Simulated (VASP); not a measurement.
# InAg3 (Pm-3m) in VASP: further runs

The runs below take InAg3 through electric field gradients, with PBEsol.

Program: VASP 6.6.1. These are calculated values, not measurements. Logs are shortened: lines on timing, memory, paths and dates and some standing lists are left out, and cuts for length are marked.

## (1) The cell of the first run

Symmetry: Pm-3m, No. 221, cubic system. Conventional cell: a = 4.158 Å, b = 4.158 Å, c = 4.158 Å, α = 90.00°, β = 90.00°, γ = 90.00°. Within 3.9 Å of In (site symmetry m-3m) lie 12 Ag at 2.94 Å. Within 3.9 Å of Ag (site symmetry 4/mmm) lie 4 In at 2.94 Å and 8 Ag at 2.94 Å.

## (2) Electric field gradients, PBEsol (17.97 Å³/atom)

The input, INCAR:

```
PREC = Accurate
ENCUT = 470
EDIFF = 1E-8
ISMEAR = -1
SIGMA = 0.05
LREAL = F
LASPH = T
NELM = 120
ALGO = Normal
ISIF = 2
LWAVE = F
LCHARG = F
GGA = PS
LEFG = T
NBANDS = 43
GGA_COMPAT = F
```

The input, KPOINTS:

```
Automatic mesh
0
Gamma
  9 9 9
```

The input, POSCAR:

```
InAg3
1.0
    4.1577675430      0.0000000000      0.0000000000
    0.0000000000      4.1577675430      0.0000000000
    0.0000000000      0.0000000000      4.1577675430
In Ag
1 3
Direct
    0.0000000000      0.0000000000      0.0000000000
    0.0000000000      0.5000000000      0.5000000000
    0.5000000000      0.0000000000      0.5000000000
    0.5000000000      0.5000000000      0.0000000000
```

Potentials or basis: VASP PAW PBE potentials, release 64 (In_d, Ag_sv_GW).

On the command line:

```bash
$ cat potpaw_PBE.64/In_d/POTCAR potpaw_PBE.64/Ag_sv_GW/POTCAR > POTCAR
$ mpirun -np 1 vasp_std > vasp.out
```

OUTCAR:

```text
PREC = Accurate
   ENCUT = 470
   EDIFF = 1E-8
   ISMEAR = -1
   LREAL = F
   LASPH = T
   NELM = 120
   ISIF = 2
   GGA = PS

 ion  position               nearest neighbor table
   1  0.000  0.000  0.000-   2 2.94   3 2.94   4 2.94   2 2.94   3 2.94   2 2.94   4 2.94   2 2.94
                             3 2.94   4 2.94   3 2.94   4 2.94
   2  0.000  0.500  0.500-   1 2.94   1 2.94   1 2.94   1 2.94
   3  0.500  0.000  0.500-   1 2.94   1 2.94   1 2.94   1 2.94
   4  0.500  0.500  0.000-   1 2.94   1 2.94   1 2.94   1 2.94

  LATTYP: Found a simple cubic cell.
 ALAT       =     4.1577675430

  Lattice vectors:

 A1 = (   4.1577675430,   0.0000000000,   0.0000000000)
 A2 = (   0.0000000000,   4.1577675430,   0.0000000000)
 A3 = (   0.0000000000,   0.0000000000,   4.1577675430)

Analysis of symmetry for initial positions (statically):
=====================================================================
 Subroutine PRICEL returns:
 Original cell was already a primitive cell.

 Routine SETGRP: Setting up the symmetry group for a
 simple cubic supercell.

 Subroutine GETGRP returns: Found 48 space group operations
 (whereof 48 operations were pure point group operations)
 out of a pool of 48 trial point group operations.

The static configuration has the point symmetry O_h .

Analysis of symmetry for dynamics (positions and initial velocities):
=====================================================================
 Subroutine PRICEL returns:
 Original cell was already a primitive cell.

 Routine SETGRP: Setting up the symmetry group for a
 simple cubic supercell.

 Subroutine GETGRP returns: Found 48 space group operations
 (whereof 48 operations were pure point group operations)
 out of a pool of 48 trial point group operations.

The dynamic configuration has the point symmetry O_h .

 Subroutine INISYM returns: Found 48 space group operations
 (whereof 48 operations are pure point group operations),
 and found     1 'primitive' translations

----------------------------------------------------------------------------------------

                                     Primitive cell

[... 131 lines left out ...]

 number of electron      70.0000045 magnetization

 Free energy of the ion-electron system (eV)
  ---------------------------------------------------
  ext. energy  EPLUGINS =         0.00000000
  ---------------------------------------------------
  free energy    TOTEN  =        -6.93210208 eV

  energy without entropy =       -6.91320738  energy(sigma->0) =       -6.92265473

 E-fermi :   8.2542     XC(G=0): -12.4132

 val. band max:        8.2527077523   @ k =   0.2222   0.1111   0.1111
 cond. band min:       8.2879020897   @ k =   0.4444   0.3333   0.1111
 fundamental gap:      0.0351943374
 Fermi energy:         8.2541987489

 k-point     1 :       0.0000    0.0000    0.0000
  band No.  band energies     occupation
      1     -84.1146      2.00000
      2     -84.1015      2.00000
      3     -84.1015      2.00000
      4     -47.6500      2.00000
      5     -47.6500      2.00000
      6     -47.6500      2.00000
[... 1093 lines left out ...]
     42      16.7064      0.00000
     43      18.0980      0.00000

 [... further k-points ...]
[... 5 lines left out ...]
  --------------------------------------------------------------------------------------
  -------------------------------------------------------------------------------------
  Total       -1.6347204     -1.6347204     -1.6347204     -0.0000000     -0.0000000      0.0000000
  in kB      -36.4395869    -36.4395869    -36.4395869     -0.0000000     -0.0000000      0.0000000
  external PRESSURE =     -36.4395869 kB  Pullay stress =       0.0000000 kB

 VOLUME and BASIS-vectors are now :
 -----------------------------------------------------------------------------
  energy-cutoff  :      470.00
  volume of cell :       71.88
      direct lattice vectors                 reciprocal lattice vectors
     4.157767543  0.000000000  0.000000000     0.240513687  0.000000000  0.000000000
     0.000000000  4.157767543  0.000000000     0.000000000  0.240513687  0.000000000
     0.000000000  0.000000000  4.157767543     0.000000000  0.000000000  0.240513687

 POSITION                                       TOTAL-FORCE (eV/Angst)
 -----------------------------------------------------------------------------------
      0.00000      0.00000      0.00000         0.000000      0.000000      0.000000
      0.00000      2.07888      2.07888         0.000000      0.000000      0.000000
      2.07888      0.00000      2.07888         0.000000      0.000000      0.000000
      2.07888      2.07888      0.00000         0.000000      0.000000      0.000000
 -----------------------------------------------------------------------------------
    total drift:                                0.000000      0.000000     -0.000000

  FREE ENERGIE OF THE ION-ELECTRON SYSTEM (eV)
  ---------------------------------------------------
  free  energy   TOTEN  =        -6.9321020815 eV

  energy  without entropy=       -6.9132073806  energy(sigma->0) =       -6.92265473

 Electric field gradients (V/A^2)
---------------------------------------------------------------------
 ion       V_xx      V_yy      V_zz      V_xy      V_xz      V_yz
---------------------------------------------------------------------
   1       0.000     0.000     0.000     0.000     0.000     0.000
   2     -34.289    17.145    17.145    -0.000     0.000     0.000
   3      17.145   -34.289    17.145     0.000     0.000    -0.000
   4      17.145    17.145   -34.289    -0.000    -0.000    -0.000
---------------------------------------------------------------------

 Electric field gradients after diagonalization (V/A^2)
 (convention: |V_zz| > |V_xx| > |V_yy|)
----------------------------------------------------------------------
 ion       V_xx      V_yy      V_zz     asymmetry (V_yy - V_xx)/ V_zz
----------------------------------------------------------------------
   1       0.000     0.000     0.000      -0.191
   2      17.145    17.145   -34.289       0.000
   3      17.145    17.145   -34.289       0.000
   4      17.145    17.145   -34.289       0.000
----------------------------------------------------------------------

           NMR quadrupolar parameters

 Cq : quadrupolar parameter    Cq=e*Q*V_zz/h
 eta: asymmetry parameters     (V_yy - V_xx)/ V_zz
 Q  : nuclear electric quadrupole moment in mb (millibarn)
----------------------------------------------------------------------
 ion       Cq(MHz)       eta       Q (mb)
----------------------------------------------------------------------
   1       0.000      -0.191       1.000
   2      -0.083       0.000       1.000
   3      -0.083       0.000       1.000
   4      -0.083       0.000       1.000
----------------------------------------------------------------------
```

OSZICAR:

```text
N       E                     dE             d eps       ncg     rms          rms(c)
DAV:   1     0.147005618147E+04    0.14701E+04   -0.38796E+04  3682   0.215E+03
DAV:   2     0.153276865486E+03   -0.13168E+04   -0.12716E+04  3010   0.101E+03
DAV:   3    -0.157645511726E+01   -0.15485E+03   -0.14522E+03  4367   0.345E+02
DAV:   4    -0.129298058078E+02   -0.11353E+02   -0.11115E+02  4604   0.101E+02
DAV:   5    -0.132795394928E+02   -0.34973E+00   -0.34878E+00  5004   0.182E+01    0.157E+01
DAV:   6    -0.730258908378E+01    0.59770E+01   -0.31701E+01  4553   0.783E+01    0.651E+00
DAV:   7    -0.700426700139E+01    0.29832E+00   -0.21337E+00  4222   0.229E+01    0.290E+00
DAV:   8    -0.693752378261E+01    0.66743E-01   -0.19228E-01  4033   0.743E+00    0.918E-01
DAV:   9    -0.693206425978E+01    0.54595E-02   -0.23850E-02  5601   0.196E+00    0.523E-01
DAV:  10    -0.693219000866E+01   -0.12575E-03   -0.19993E-03  3996   0.481E-01    0.942E-02
DAV:  11    -0.693210332912E+01    0.86680E-04   -0.30835E-04  5217   0.257E-01    0.458E-02
DAV:  12    -0.693210365564E+01   -0.32652E-06   -0.22218E-05  4876   0.377E-02    0.106E-02
DAV:  13    -0.693210207656E+01    0.15791E-05   -0.56866E-06  4836   0.293E-02    0.320E-03
DAV:  14    -0.693210209145E+01   -0.14892E-07   -0.32224E-07  4180   0.536E-03    0.152E-03
DAV:  15    -0.693210206332E+01    0.28132E-07   -0.19107E-08  2548   0.196E-03    0.499E-04
DAV:  16    -0.693210208588E+01   -0.22559E-07   -0.23564E-08  2348   0.128E-03    0.170E-04
DAV:  17    -0.693210208152E+01    0.43601E-08   -0.29560E-09  1868   0.799E-04
   1 F= -.69321021E+01 E0= -.69226547E+01  d E =-.188947E-01
```

stdout:

```text
POSCAR found type information on POSCAR InAg
 POSCAR found :  2 types and       4 ions
 scaLAPACK will be used
 -----------------------------------------------------------------------------
|                                                                             |
|                                                                             |
|     You enforced a specific xc type in the INCAR file but a different       |
|     I HOPE YOU KNOW WHAT YOU ARE DOING!                                     |
|                                                                             |
 -----------------------------------------------------------------------------

 LDA part: xc-table for (Slater+PW92), standard interpolation
 POSCAR, INCAR and KPOINTS ok, starting setup
 FFT: planning ... GRIDC
 FFT: planning ... GRID_SOFT
 FFT: planning ... GRID
 WAVECAR not read
 entering main loop
ion   1

ion   2

ion   3

ion   4
```

Wall time 2.7 min (1 thread of AMD EPYC 7R43 (Zen 3), shared host); peak memory 0.2 GiB.

What came out:

```yaml
Free_energy: -6.9321 eV
Pressure: -3.6 GPa
Band_gap_on_the_k_mesh: zero (bands 35 and 36 overlap by 4.11 eV)
Largest_electric_field_gradient_by_atom: In +0.0; Ag -34.3 V/Å²
```

Electric field gradients, principal values (V/Å²):
```csv
atom,least,middle,greatest (by size)
1 In,0.000,0.000,0.000
2 Ag,17.145,17.145,-34.289
3 Ag,17.145,17.145,-34.289
4 Ag,17.145,17.145,-34.289
```

Caveat: the cell stands under tension; without QUAD_EFG the Cq values of the log hold for a quadrupole moment of 1 mb, not for the nuclei; the PAW data sets were made with another functional, which shifts forces and pressure a little; spin-orbit coupling is left out, which moves the levels of the heavy elements.

(Continued in part 2 of 2.)

The gap in the log of VASP goes by the Fermi energy; the results here count the filled bands.